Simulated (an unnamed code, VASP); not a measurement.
## Cross-check of BPO4 between VASP and the unnamed code

One calculation is typed for both programs; each brings its own data sets. How far apart do they land? The cell is taken from a series of runs on this material, whose earlier steps may have relaxed, scaled, displaced or heated it; both programs get it as it stands.

Calculated with the unnamed code; plane waves, with VASP 6.6.1 beside it; LDA and PBEsol.

## (1) Starting point

The structure is tetragonal, space group I-4 (No. 82). Conventional cell: a = 4.313 Å, b = 4.313 Å, c = 6.622 Å, α = 90.00°, β = 90.00°, γ = 90.00°. Nearest to B lie 4 O at 1.45 Å. Nearest to P lie 4 O at 1.53 Å. Nearest to O lie 1 B at 1.45 Å and 1 P at 1.53 Å. Farther neighbours and most contacts between anions are not listed.

## (2) the unnamed code: dielectric response, LDA

The unnamed code runs on its default PAW (the set named soft_2) files.

The response to a field tests empty states and converges slowly with the mesh.

Contents of input.yaml:

```yaml
crystal:
  lattice:
    - [-2.1565018785, 2.1565018785, 3.3111839147]
    - [2.1565018785, -2.1565018785, 3.3111839147]
    - [2.1565018785, 2.1565018785, -3.3111839147]
  atoms:
    - { symbol: B, position: [0.25, 0.75, 0.5] }
    - { symbol: P, position: [0.0, 0.0, 0.0] }
    - { symbol: O, position: [0.2686700896, 0.3867638197, 0.4013782969] }
    - { symbol: O, position: [0.6132361803, 0.0146144771, 0.8819062699] }
    - { symbol: O, position: [0.9853855229, 0.8672917928, 0.5986217031] }
    - { symbol: O, position: [0.1327082072, 0.7313299104, 0.1180937301] }
kpoints:
  mp_grid: { grid: [6, 6, 6] }
hamiltonian:
  xc: lda
scf:
  occupations: { method: fixed }
output:
  eigenvalues: true
dielectric: {}
```

Run with:

```console
$ dft run input.yaml --threads 8 --pin off --max-ram 16384MiB --backend cpu --events-out ev --progress --plain --runs-dir out
```

Numbers of over 12 decimals in the logs are rounded to 6 here.

Log:

```text
Engine: dft, aarch64-unknown-linux-gnu
Pseudopotentials: kind: paw
Pseudopotential: B, paw, valence charge 3, recommended cutoff 420 eV (normal), B.paw
Pseudopotential: P, paw, valence charge 5, recommended cutoff 420 eV (normal), P.paw
Pseudopotential: O, paw, valence charge 6, recommended cutoff 420 eV (normal), O.paw
Functional definition: SPW92
  exchange = slater_x
  correlation = pw_c
Crystal: 6 atoms, lattice volume = 61.595 Å³
Basis set: ecut = 420 eV, 1219 PW (Γ), exchange–correlation on 64×64×64 points (8 copies of the dense FFT grid, shifted against one another)
Bands: 22, of which v1, the nominal top of the filled ones, is band 16 counted from 1 (15 counted from 0)
Symmetry: 4 space group operations
k-points: 112 of 216 (irreducible under 1 space group operation, time reversal used)
Non-local potential: B, projectors of the file, l = 0: 2, l = 1: 2, l = 2: 1
Non-local potential: P, projectors of the file, l = 0: 2, l = 1: 2, l = 2: 2
Non-local potential: O, projectors of the file, l = 0: 2, l = 1: 2, l = 2: 1
PAW form: soft (Blöchl's): semilocal exchange-correlation on the pseudo side does not see the compensation charge
PAW frozen core: B, regenerated for the run's functional, and the local potential with it (the file was generated under x = pbe(κ = 0.804, μ = 0.219515), c = pbe(β = 0.066725))
PAW frozen core: P, regenerated for the run's functional, and the local potential with it (the file was generated under x = pbe(κ = 0.804, μ = 0.219515), c = pbe(β = 0.066725))
PAW frozen core: O, regenerated for the run's functional, and the local potential with it (the file was generated under x = pbe(κ = 0.804, μ = 0.219515), c = pbe(β = 0.066725))
PAW one-centre angular grid: B, 110 points (default); XC on 64 Gauss nodes
PAW one-centre angular grid: P, 110 points (default); XC on 64 Gauss nodes
PAW one-centre angular grid: O, 110 points (default); XC on 64 Gauss nodes
Initial density: superposition of atomic densities (neutral atoms: chi_scale 0, normalization atom), corrected by the library's trained network
Initial wavefunctions: pseudopotential atomic-orbital guess
Functional: x = slater, c = lda
SCF iter   1: F=—  HF=-3101.082310 eV  |F-HF|=—  |Δ(HF+E_count)|=         —  Δρ=1.28e-2  dr2=8.18e-2  ethr=1.77e-3  ⟨swp⟩=5.6  Hψ=12563  notcnv=0  defer=377
preconditioner: auto → none  [insulator: Δε(μ)=7.318 eV  Ē_g=17.955 eV  n_scr=14 (ndim 8)  ℏωp=26.8 eV  f_vac=0.122  ε∞_Penn≈3.2]
SCF iter   2: F=—  HF=-3101.060375 eV  |F-HF|=—  |Δ(HF+E_count)|=   2.19e-2  Δρ=5.38e-3  dr2=7.76e-3  ethr=2.56e-4  ⟨swp⟩=2.4  Hψ=4891  notcnv=0  defer=444
SCF iter   3: F=—  HF=-3101.057730 eV  |F-HF|=—  |Δ(HF+E_count)|=   2.64e-3  Δρ=1.73e-3  dr2=7.11e-4  ethr=2.43e-5  ⟨swp⟩=2.9  Hψ=3989  notcnv=0  defer=448
SCF iter   4: F=—  HF=-3101.057532 eV  |F-HF|=—  |Δ(HF+E_count)|=   1.99e-4  Δρ=2.63e-4  dr2=6.38e-5  ethr=2.22e-6  ⟨swp⟩=3.0  Hψ=4278  notcnv=0  defer=441
SCF iter   5: F=—  HF=-3101.057509 eV  |F-HF|=—  |Δ(HF+E_count)|=   2.27e-5  Δρ=7.53e-5  dr2=1.25e-6  ethr=1.99e-7  ⟨swp⟩=2.0  Hψ=3584  notcnv=0  defer=434
SCF iter   6: F=—  HF=-3101.057508 eV  |F-HF|=—  |Δ(HF+E_count)|=   1.23e-6  Δρ=1.78e-5  dr2=5.72e-8  ethr=3.90e-9  ⟨swp⟩=2.8  Hψ=4023  notcnv=0  defer=435
SCF iter   7: F=—  HF=-3101.057508 eV  |F-HF|=—  |Δ(HF+E_count)|=   6.07e-9  Δρ=2.10e-6  dr2=1.49e-9  ethr=1.79e-10  ⟨swp⟩=2.7  Hψ=3903  notcnv=0  defer=428
SCF iter   8: F=-3101.057508 eV  HF=-3101.057508 eV  |F-HF|=7.28e-12  |Δ(HF+E_count)|=  2.91e-10  Δρ=2.87e-7  dr2=1.87e-11  ethr=1.00e-12  ⟨swp⟩=13.0  Hψ=12789  notcnv=0
SCF 1 converged in 8 iterations: F = -3101.057508 eV  dr2 = 1.87e-11
  greatest PAW one-centre occupation: 0.860 electrons in one spin orbital (limit 2), on the O atom at site 5 (counted from 0), in its partial waves of l = 0
NSCF: frozen V_eff on 4 k-points
DFPT response loops at Γ: preconditioner auto → none (the input reference at scf.mixing.eps_inf says where Resta's filter doesn't serve); β = 0.50; Broyden in place of MSR1
SCF converged after 8 iterations
Free energy (F): -3101.057508 eV
Harris-Foulkes:  -3101.057508 eV  (|F-HF|=7.28e-12)
Internal energy: -3101.057508 eV  (E = F + TS)
E sigma→0 (E₀):  -3101.057508 eV
Fermi energy:    2.806585 eV
--- Per-component energies (eV) ---
  E_band       = -144.547493
  E_kinetic    = 838.293507
  E_local      = -1966.017199  (includes V_loc(G=0)·N_el)
  E_nonlocal   = 244.542298
  E_hartree    = 688.088191
  E_xc         = -384.564836
  E_vxc        = -473.832671  (∫ρ·V_xc dr)
  E_paw        = -1205.484801  (= ΣΔE_a)
  E_vpaw       = -163.720174  (= ΣTr[D̂ρ^β])
  E_aug_tail   = 0.010402  (compensation charges beyond the density's cutoff)
  E_ewald      = -1316.475941
  E_core_change = 0.550872  (= ΣΔE_core)
  E_smearing   = -0.000000  (= −TS)
  E_closure    = 0.000000  (closes the sum)
  Σ components = -3101.057508   (vs F -3101.057508, Δ=0.00e0)
--- Band table (eV; the first three rows and the last of 112) ---
  k-point 0: bands = [... 12 lower, 1.5850, 1.7274, 2.5507, 2.5507, 10.2517, 11.1772, 13.5859, 13.5859, ... 2 higher]
  k-point 1: bands = [... 12 lower, 1.5100, 1.6704, 2.5526, 2.6139, 10.9420, 11.5732, 13.2594, 13.5370, ... 2 higher]
  k-point 2: bands = [... 12 lower, 1.5360, 2.1549, 2.5286, 2.7258, 12.0983, 12.3267, 12.7491, 13.7761, ... 2 higher]
  k-point 111: bands = [... 12 lower, 0.6631, 0.7813, 2.8066, 2.8066, 12.3026, 12.3026, 12.6918, 12.9173, ... 2 higher]
--- Dielectric response (ions clamped): 2 representative field directions + reference, on 112 of 216 k-points (Σ response iterations 16) ---
  k mesh reduced under 1 symmetry operation, with k and −k counted as one. Each operation leaves every solved perturbation unchanged. A smaller set is not considered because the run solves the response to a homogeneous field
  ε∞ (high-frequency dielectric tensor):
        2.655796    -0.000000    -0.000000
        0.000000     2.655796    -0.000000
        0.000000     0.000000     2.677765
  Born effective charges Z* (e; rows j = field, columns β = displacement):
    site 0:
         2.68427   -0.53730   -0.00000
         0.53730    2.68427    0.00000
         0.00000    0.00000    2.80818
    site 1:
         3.74119    0.49266   -0.00000
        -0.49266    3.74119   -0.00000
         0.00000    0.00000    3.79703
    site 2:
        -2.13110   -0.00410   -0.91969
        -0.02642   -1.08163   -0.00829
        -0.89214   -0.01107   -1.65130
    site 3:
        -1.08163    0.02642    0.00829
         0.00410   -2.13110   -0.91969
         0.01107   -0.89214   -1.65130
    site 4:
        -2.13110   -0.00410    0.91969
        -0.02642   -1.08163    0.00829
         0.89214    0.01107   -1.65130
    site 5:
        -1.08163    0.02642   -0.00829
         0.00410   -2.13110    0.91969
        -0.01107    0.89214   -1.65130
  Z* charge neutrality: 9.083e-6 e pre-enforcement
  k-mesh period / interband length: 27.0 Å / 1.02 Å = 26.59 at k = (0.0000, 0.0000, 0.0000), direct gap 7.701 eV — 14 or more, which is no proof of convergence
```

Run time: 22 s. Hardware: 8 threads of Arm Neoverse N1, shared host; peak memory 0.76 GiB.

(Continued in part 2 of 3.)

[Lines on the potential files, build, host, timing and source positions are cut from VASP's logs without a mark.]

[Logs are printed without paths, hosts, clocks, repeated set-up lines and the standing remarks that a program may print on its own settings, such as how far it seeks lower states.]

[Hosts, paths, dates, database ids (printed as entryN), source tags and the programs' standing remarks are cut or masked in the printed files.]

[VASP runs that did not converge can be left out without a line of their own.]
